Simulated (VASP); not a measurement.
# GaS: input slips in a band-gap run and what they do

Aim: see how common mistakes in a band-structure run show up, on GaS. The starting structure is a measured crystal structure from the Crystallography Open Database. Cell and atoms stay as given unless a step says otherwise.

Method: Kohn-Sham DFT with plane waves and PAW; LDA, in VASP 6.6.1.

## (1) The structure

The structure is hexagonal, space group P6_3/mmc (No. 194). The conventional cell has a = 3.585 Å, b = 3.585 Å, c = 15.500 Å, α = 90.00°, β = 90.00°, γ = 120.00°. Nearest to Ga lie 3 S at 2.34 Å and 1 Ga at 2.48 Å. S has 3 Ga at 2.34 Å nearest. Farther neighbours and most contacts between anions are not listed.

Structure file:

```xyz
8
Lattice="3.5850 0.0000 0.0000 -1.7925 3.1047 0.0000 0.0000 0.0000 15.5000" Properties=species:S:1:pos:R:3 pbc="T T T"
Ga    1.7925    1.0349   12.8650
Ga    0.0000    2.0698    5.1150
Ga    1.7925    1.0349   10.3850
Ga    0.0000    2.0698    2.6350
S     1.7925    1.0349    6.2000
S     0.0000    2.0698   13.9500
S     1.7925    1.0349    1.5500
S     0.0000    2.0698    9.3000
```

## (2) Reference bands

INCAR

```
SYSTEM = GaS
PREC = Accurate
ENCUT = 350
EDIFF = 1E-06
NELM = 100
ISMEAR = 0
SIGMA = 0.03
LREAL = .FALSE.
ALGO = Normal
GGA = CA
NBANDS = 59
LORBIT = 11
LWAVE = .FALSE.
LCHARG = .FALSE.
KPAR = 4
```

POSCAR

```
GaS
1.0
    3.5850000000      0.0000000000      0.0000000000
   -1.7925000000      3.1047010726      0.0000000000
    0.0000000000      0.0000000000     15.5000000000
Ga S
4 4
Direct
    0.6666666667      0.3333333333      0.8300000000
    0.3333333333      0.6666666667      0.3300000000
    0.6666666667      0.3333333333      0.6700000000
    0.3333333333      0.6666666667      0.1700000000
    0.6666666667      0.3333333333      0.4000000000
    0.3333333333      0.6666666667      0.9000000000
    0.6666666667      0.3333333333      0.1000000000
    0.3333333333      0.6666666667      0.6000000000
```

KPOINTS

```
Automatic mesh
0
Gamma
8 8 2
0 0 0
```

KPOINTS_OPT

```
Line mode
8
Line-mode
Reciprocal
  0.00000000   0.00000000   0.00000000 GAMMA
  0.50000000   0.00000000   0.00000000 M

  0.50000000   0.00000000   0.00000000 M
  0.33333333   0.33333333   0.00000000 K

  0.33333333   0.33333333   0.00000000 K
  0.00000000   0.00000000   0.00000000 GAMMA

  0.00000000   0.00000000   0.00000000 GAMMA
  0.00000000   0.00000000   0.50000000 A

  0.00000000   0.00000000   0.50000000 A
  0.50000000   0.00000000   0.50000000 L

  0.50000000   0.00000000   0.50000000 L
  0.33333333   0.33333333   0.50000000 H

  0.33333333   0.33333333   0.50000000 H
  0.00000000   0.00000000   0.50000000 A

  0.50000000   0.00000000   0.50000000 L
  0.50000000   0.00000000   0.00000000 M

  0.33333333   0.33333333   0.00000000 K
  0.33333333   0.33333333   0.50000000 H
```

The projector-augmented-wave data sets are Ga_d and S (LDA family, release 64).

Launch:

```console
$ mpirun -np 4 vasp_std
```

Log:

```text
[banner, memory and clock lines left out]
running    4 mpi-ranks, on    1 nodes
 distrk:  each k-point on    1 cores,    4 groups
 distr:  one band on    1 cores,    1 groups

 POSCAR found type information on POSCAR GaS
 POSCAR found :  2 types and       8 ions
 LDA part: xc-table for (Slater(with rela. corr.)+CA(PZ))
 , standard interpolation
 POSCAR, INCAR and KPOINTS ok, starting setup
 FFT: planning ... GRIDC
 FFT: planning ... GRID_SOFT
 FFT: planning ... GRID
 WAVECAR not read
 entering main loop
       N       E                     dE             d eps       ncg     rms          rms(c)
DAV:   1     0.634989433205E+03    0.63499E+03   -0.26073E+04  2714   0.150E+03
DAV:   2     0.783326049188E+02   -0.55666E+03   -0.51120E+03  2464   0.445E+02
DAV:   3    -0.316243707838E+02   -0.10996E+03   -0.10620E+03  2816   0.142E+02
DAV:   4    -0.390649617051E+02   -0.74406E+01   -0.73559E+01  2928   0.395E+01
DAV:   5    -0.393768760763E+02   -0.31191E+00   -0.31142E+00  3272   0.764E+00    0.127E+01
DAV:   6    -0.384282857487E+02    0.94859E+00   -0.10391E+00  3561   0.147E+01    0.848E+00
DAV:   7    -0.383047757681E+02    0.12351E+00   -0.81968E-01  2794   0.390E+00    0.114E+00
DAV:   8    -0.382930706395E+02    0.11705E-01   -0.14596E-01  3039   0.293E+00    0.100E+00
DAV:   9    -0.382926328088E+02    0.43783E-03   -0.19418E-02  3016   0.891E-01    0.378E-01
DAV:  10    -0.382922866042E+02    0.34620E-03   -0.26807E-03  3281   0.288E-01    0.180E-01
DAV:  11    -0.382922718899E+02    0.14714E-04   -0.39406E-04  2832   0.907E-02    0.440E-02
DAV:  12    -0.382922736589E+02   -0.17690E-05   -0.69799E-05  3275   0.399E-02    0.436E-02
DAV:  13    -0.382922738691E+02   -0.21025E-06   -0.69700E-06  3245   0.215E-02
   1 F= -.38292274E+02 E0= -.38292274E+02  d E =-.194661E-16
 Start KPOINTS_OPT (optional k-point list driver)
k-point batch [1-20\72]
       N       E                     dE             ncg
DAV:   1     0.314323706143E+04   -0.30182E+05     2770
DAV:   2    -0.806050999077E+04   -0.11204E+05     2480
DAV:   3    -0.102300585699E+05   -0.21695E+04     2864
DAV:   4    -0.103699510334E+05   -0.13989E+03     2952
DAV:   5    -0.103752358698E+05   -0.52848E+01     3232
DAV:   6    -0.103754456322E+05   -0.20976E+00     3270
DAV:   7    -0.103754482712E+05   -0.26389E-02     3261
DAV:   8    -0.103754483290E+05   -0.57863E-04     3237
DAV:   9    -0.103754483296E+05   -0.52560E-06     2037
[...]
k-point batch [61-72\72]
       N       E                     dE             ncg
DAV:   1     0.113425038661E+05   -0.25301E+05     1644
DAV:   2     0.474302661685E+04   -0.65995E+04     1480
DAV:   3     0.350185159830E+04   -0.12412E+04     1672
DAV:   4     0.342421900966E+04   -0.77633E+02     1864
DAV:   5     0.342158959351E+04   -0.26294E+01     1856
DAV:   6     0.342147836138E+04   -0.11123E+00     2015
DAV:   7     0.342147704828E+04   -0.13131E-02     1904
DAV:   8     0.342147701569E+04   -0.32589E-04     1958
DAV:   9     0.342147701541E+04   -0.28697E-06     1205
```

The job ended after 2.2 min (4 MPI ranks of Intel Xeon Platinum 8488C (Sapphire Rapids), shared host; peak memory 1.1 GiB).

The logs omit lines about the potential files and the build; timing stands in the text.

From OUTCAR (step 2):

```text
ion  position               nearest neighbor table
   1  0.667  0.333  0.830-   6 2.34   6 2.34   6 2.34   3 2.48
   2  0.333  0.667  0.330-   5 2.34   5 2.34   5 2.34   4 2.48
   3  0.667  0.333  0.670-   8 2.34   8 2.34   8 2.34   1 2.48
   4  0.333  0.667  0.170-   7 2.34   7 2.34   7 2.34   2 2.48
   5  0.667  0.333  0.400-   2 2.34   2 2.34   2 2.34
   6  0.333  0.667  0.900-   1 2.34   1 2.34   1 2.34
   7  0.667  0.333  0.100-   4 2.34   4 2.34   4 2.34
   8  0.333  0.667  0.600-   3 2.34   3 2.34   3 2.34

  LATTYP: Found a hexagonal cell.
 ALAT       =     3.5850000000
 C/A-ratio  =     4.3235704324

 Subroutine GETGRP returns: Found 24 space group operations
 (whereof 12 operations were pure point group operations)

The static configuration has the point symmetry D_3d.
 The point group associated with its full space group is D_6h.

 Found     20 irreducible k-points:

   k-points           NKPTS =     20   k-points in BZ     NKDIM =     20   number of bands    NBANDS=     59

   dimension x,y,z NGX =    24 NGY =   24 NGZ =   96
   dimension x,y,z NGXF=    48 NGYF=   48 NGZF=  192

   ENCUT  =  350.0 eV  25.72 Ry    5.07 a.u.   5.47  5.47 23.64*2*pi/ulx,y,z

   NELECT =      76.0000    total number of electrons

 k-points in reciprocal lattice and weights: Automatic mesh
   0.00000000  0.00000000  0.00000000       0.008
   0.12500000  0.00000000  0.00000000       0.047
   0.25000000  0.00000000  0.00000000       0.047
   0.37500000  0.00000000  0.00000000       0.047
   0.50000000  0.00000000  0.00000000       0.023
   0.12500000  0.12500000  0.00000000       0.047
   0.25000000  0.12500000  0.00000000       0.094
   0.37500000  0.12500000  0.00000000       0.094
   0.25000000  0.25000000  0.00000000       0.047
[...]
0.25000000  0.25000000  0.50000000       0.047
   0.37500000  0.25000000  0.50000000       0.047

 average (electrostatic) potential at core
       1 -67.5288       2 -67.5288       3 -67.5288       4 -67.5288       5 -88.2541
       6 -88.2541       7 -88.2541       8 -88.2541

 E-fermi :   3.9460

 k-point     1 :       0.0000    0.0000    0.0000
  band No.  band energies     occupation
    ...
     34       2.2620      2.00000
     35       2.2620      2.00000
     36       2.3568      2.00000
     37       2.3568      2.00000
     38       3.7829      2.00000
     39       5.2142      0.00000
     40       5.9644      0.00000
     41       6.4289      0.00000
     42       6.6394      0.00000
     43       8.3154      0.00000
    ...

 k-point     2 :       0.1250    0.0000    0.0000
  band No.  band energies     occupation
    ...
     34       2.0105      2.00000
     35       2.0274      2.00000
     36       2.1495      2.00000
     37       2.5940      2.00000
     38       3.6728      2.00000
     39       6.0594      0.00000
     40       6.5326      0.00000
     41       6.9705      0.00000
     42       7.1992      0.00000
     43       7.8888      0.00000
    ...

 k-point     3 :       0.2500    0.0000    0.0000
  band No.  band energies     occupation
    ...
     34       1.5367      2.00000
     35       1.5398      2.00000
     36       1.7072      2.00000
     37       2.7488      2.00000
     38       3.1780      2.00000
     39       5.9807      0.00000
     40       6.3898      0.00000
     41       6.4318      0.00000
     42       6.5057      0.00000
     43       8.1677      0.00000
    ...

  Total       -2.9291045     -2.9291045     -3.5289671      0.0000000      0.0000000     -0.0000000
  in kB      -27.2022478    -27.2022478    -32.7731017      0.0000000      0.0000000     -0.0000000
  external PRESSURE =     -29.0591991 kB  Pullay stress =       0.0000000 kB

  energy-cutoff  :      350.00
  volume of cell :      172.52
      direct lattice vectors                 reciprocal lattice vectors
     3.585000000  0.000000000  0.000000000     0.278940028  0.161046100  0.000000000
    -1.792500000  3.104701073  0.000000000     0.000000000  0.322092200  0.000000000
     0.000000000  0.000000000 15.500000000     0.000000000  0.000000000  0.064516129

 POSITION                                       TOTAL-FORCE (eV/Angst)
 -----------------------------------------------------------------------------------
      1.79250      1.03490     12.86500         0.000000      0.000000     -0.167692
     -0.00000      2.06980      5.11500        -0.000000      0.000000     -0.167692
      1.79250      1.03490     10.38500         0.000000     -0.000000      0.167692
     -0.00000      2.06980      2.63500        -0.000000     -0.000000      0.167692
      1.79250      1.03490      6.20000         0.000000      0.000000     -0.244296
     -0.00000      2.06980     13.95000         0.000000     -0.000000     -0.244296
      1.79250      1.03490      1.55000        -0.000000      0.000000      0.244296
     -0.00000      2.06980      9.30000         0.000000     -0.000000      0.244296
 -----------------------------------------------------------------------------------
    total drift:                               -0.000000      0.000000      0.000000

  FREE ENERGIE OF THE ION-ELECTRON SYSTEM (eV)
  ---------------------------------------------------
  free  energy   TOTEN  =       -38.2922738691 eV

  energy  without entropy=      -38.2922738691  energy(sigma->0) =      -38.29227387

 total charge
# of ion       s       p       d       tot
------------------------------------------
    1        0.887   0.770  10.013  11.670
    2        0.887   0.770  10.013  11.670
    3        0.887   0.770  10.013  11.670
    4        0.887   0.770  10.013  11.670
    5        1.348   2.355   0.000   3.703
    6        1.348   2.355   0.000   3.703
    7        1.348   2.355   0.000   3.703
    8        1.348   2.355   0.000   3.703
--------------------------------------------------
tot          8.938  12.500  40.051  61.490

[... 3 further parts left out ...]
```

Spin-orbit coupling is off here; it would split degenerate levels. At this level the cell is under a tension of 2.9 GPa, so at these settings it is away from equilibrium.

The reference gap is 1.431 eV.

## (3) Bands with a cutoff far too low

A slip made on purpose: a cutoff far too low. Against step 2 the input has ENCUT = 130 (also changed: NELM).

Edit INCAR of step 2 so:

```diff
@@ -2,5 +2,5 @@
 PREC = Accurate
-ENCUT = 350
+ENCUT = 130
 EDIFF = 1E-06
-NELM = 100
+NELM = 60
 ISMEAR = 0
```

POSCAR is that of step 2.

KPOINTS is that of step 2.

KPOINTS_OPT is that of step 2.

Launch:

```console
$ mpirun -np 4 vasp_std
```

Log:

```text
[... set-up lines as in an earlier step ...]
 entering main loop
       N       E                     dE             d eps       ncg     rms          rms(c)
DAV:   1     0.292191880124E+03    0.29219E+03   -0.17770E+04  3278   0.483E+02
DAV:   2     0.471930728104E+02   -0.24500E+03   -0.23344E+03  2761   0.168E+02
DAV:   3     0.332807832043E+02   -0.13912E+02   -0.13763E+02  2880   0.388E+01
DAV:   4     0.329731843385E+02   -0.30760E+00   -0.30703E+00  2976   0.623E+00
[...]
DAV:  12     0.531735450914E+02    0.11255E-04   -0.17333E-04  2775   0.439E-02    0.132E-02
DAV:  13     0.531735483940E+02    0.33026E-05   -0.28018E-05  2989   0.253E-02    0.267E-02
DAV:  14     0.531735488650E+02    0.47102E-06   -0.15768E-06  2040   0.483E-03
   1 F= 0.53173549E+02 E0= 0.53173549E+02  d E =-.344276E-16
 Start KPOINTS_OPT (optional k-point list driver)
k-point batch [1-20\72]
       N       E                     dE             ncg
DAV:   1    -0.888637380116E+04   -0.29281E+05     3179
DAV:   2    -0.141967435743E+05   -0.53104E+04     2767
DAV:   3    -0.145282535042E+05   -0.33151E+03     2848
DAV:   4    -0.145362603629E+05   -0.80069E+01     2864
DAV:   5    -0.145365124464E+05   -0.25208E+00     2840
DAV:   6    -0.145365249276E+05   -0.12481E-01     3226
DAV:   7    -0.145365252697E+05   -0.34214E-03     2842
DAV:   8    -0.145365252818E+05   -0.12021E-04     2327
DAV:   9    -0.145365252823E+05   -0.50108E-06     1752
[...]
k-point batch [61-72\72]
       N       E                     dE             ncg
DAV:   1     0.602425231110E+03   -0.21907E+05     2003
DAV:   2    -0.246693536400E+04   -0.30694E+04     1623
DAV:   3    -0.264568639621E+04   -0.17875E+03     1800
DAV:   4    -0.264972996960E+04   -0.40436E+01     1624
DAV:   5    -0.264987191017E+04   -0.14194E+00     1832
DAV:   6    -0.264987822746E+04   -0.63173E-02     1834
DAV:   7    -0.264987847592E+04   -0.24846E-03     1840
DAV:   8    -0.264987848484E+04   -0.89204E-05     1399
DAV:   9    -0.264987848527E+04   -0.43019E-06     1120
```

Elapsed: 24 s, on 4 MPI ranks; peak memory 0.63 GiB.

OUTCAR, selected parts (step 3):

```text
  Total     -576.0044519   -576.0044519   -583.0737627     -0.0000000     -0.0000000      0.0000000
  in kB    -5349.2854390  -5349.2854392  -5414.9372953     -0.0000000     -0.0000000      0.0000000
  external PRESSURE =   -5371.1693912 kB  Pullay stress =       0.0000000 kB

 POSITION                                       TOTAL-FORCE (eV/Angst)
 -----------------------------------------------------------------------------------
      1.79250      1.03490     12.86500        -0.000000      0.000000     -1.968241
     -0.00000      2.06980      5.11500        -0.000000      0.000000     -1.968241
      1.79250      1.03490     10.38500        -0.000000     -0.000000      1.968241
     -0.00000      2.06980      2.63500         0.000000     -0.000000      1.968241
      1.79250      1.03490      6.20000        -0.000000      0.000000     -0.938283
     -0.00000      2.06980     13.95000         0.000000     -0.000000     -0.938283
      1.79250      1.03490      1.55000        -0.000000      0.000000      0.938283
     -0.00000      2.06980      9.30000         0.000000     -0.000000      0.938283
 -----------------------------------------------------------------------------------
    total drift:                               -0.000000      0.000000      0.000000

  FREE ENERGIE OF THE ION-ELECTRON SYSTEM (eV)
  ---------------------------------------------------
  free  energy   TOTEN  =        53.1735488650 eV

  energy  without entropy=       53.1735488650  energy(sigma->0) =       53.17354887

[... 1 part as in an earlier step ...]

[... 2 further parts left out ...]
[key lines of the parts left out:]
E-fermi :   3.8543
```

With a cutoff far too low the gap is 0.910 eV, -0.522 eV from the reference.

## (4) Bands with too few electronic steps

A slip made on purpose: too few electronic steps. Against step 2 the input has NELM = 4.

Edit INCAR of step 3 so:

```diff
@@ -2,5 +2,5 @@
 PREC = Accurate
-ENCUT = 130
+ENCUT = 350
 EDIFF = 1E-06
-NELM = 60
+NELM = 4
 ISMEAR = 0
```

POSCAR is that of step 3.

KPOINTS is that of step 3.

KPOINTS_OPT is that of step 3.

Launch:

```console
$ mpirun -np 4 vasp_std
```

Log:

```text
[... set-up lines as in an earlier step ...]
 entering main loop
       N       E                     dE             d eps       ncg     rms          rms(c)
[... 4 cycles as in an earlier step ...]
 -----------------------------------------------------------------------------
|                                                                             |
|           W    W    AA    RRRRR   N    N  II  N    N   GGGG   !!!           |
|           W    W   A  A   R    R  NN   N  II  NN   N  G    G  !!!           |
|           W    W  A    A  R    R  N N  N  II  N N  N  G       !!!           |
|           W WW W  AAAAAA  RRRRR   N  N N  II  N  N N  G  GGG   !            |
|           WW  WW  A    A  R   R   N   NN  II  N   NN  G    G                |
|           W    W  A    A  R    R  N    N  II  N    N   GGGG   !!!           |
|                                                                             |
|     The electronic self-consistency was not achieved in the given           |
|     number of steps (NELM). The forces and other quantities evaluated       |
|     might not be reliable so examine the results carefully. If you find     |
|     spurious results, we suggest increasing NELM, if you were close to      |
|     convergence or switching to a different ALGO or adjusting the           |
|     density mixing parameters otherwise.                                    |
|                                                                             |
 -----------------------------------------------------------------------------

   1 F= -.39064962E+02 E0= -.39064962E+02  d E =-.194224E-17
 Start KPOINTS_OPT (optional k-point list driver)
k-point batch [1-20\72]
       N       E                     dE             ncg
DAV:   1     0.303360651833E+04   -0.30292E+05     2778
DAV:   2    -0.816216202407E+04   -0.11196E+05     2456
DAV:   3    -0.103510436444E+05   -0.21889E+04     2848
DAV:   4    -0.104935586443E+05   -0.14251E+03     2936
[...]
k-point batch [61-72\72]
       N       E                     dE             ncg
DAV:   1     0.112957249097E+05   -0.25348E+05     1636
DAV:   2     0.466406843778E+04   -0.66317E+04     1520
DAV:   3     0.342774161891E+04   -0.12363E+04     1672
DAV:   4     0.335132327297E+04   -0.76418E+02     1877
```

Run time: 53 s. Hardware: 4 MPI ranks; peak memory 1.1 GiB.

OUTCAR, selected parts (step 4):

```text
  Total      -28.8972753    -28.8972753    -37.5808028      0.0000000      0.0000000     -0.0000000
  in kB     -268.3655887   -268.3655887   -349.0084856      0.0000000      0.0000000     -0.0000000
  external PRESSURE =    -295.2465543 kB  Pullay stress =       0.0000000 kB

 POSITION                                       TOTAL-FORCE (eV/Angst)
 -----------------------------------------------------------------------------------
      1.79250      1.03490     12.86500        -0.000000      0.000000     -0.141155
     -0.00000      2.06980      5.11500         0.000000      0.000000     -0.141155
      1.79250      1.03490     10.38500        -0.000000     -0.000000      0.141155
     -0.00000      2.06980      2.63500         0.000000     -0.000000      0.141155
      1.79250      1.03490      6.20000        -0.000000      0.000000     -0.110651
     -0.00000      2.06980     13.95000         0.000000     -0.000000     -0.110651
      1.79250      1.03490      1.55000        -0.000000      0.000000      0.110651
     -0.00000      2.06980      9.30000         0.000000     -0.000000      0.110651
 -----------------------------------------------------------------------------------
    total drift:                               -0.000000      0.000000     -0.000000

  FREE ENERGIE OF THE ION-ELECTRON SYSTEM (eV)
  ---------------------------------------------------
  free  energy   TOTEN  =       -39.0649617051 eV

  energy  without entropy=      -39.0649617051  energy(sigma->0) =      -39.06496171

[... 2 parts as in an earlier step ...]

[... 1 further part left out ...]
[key lines of the parts left out:]
E-fermi :   3.3908
```

The electronic loop didn't reach EDIFF within its 4 cycles (NELM).

(Part 1 of 2 ends here.)

[Lines on the potential files, build, host, timing and source positions are cut from VASP's logs without a mark.]

[Logs are printed without paths, hosts, clocks, repeated set-up lines and the standing remarks that a program may print on its own settings, such as how far it seeks lower states.]

[Hosts, paths, dates, database ids (printed as entryN), source tags and the programs' standing remarks are cut or masked in the printed files.]
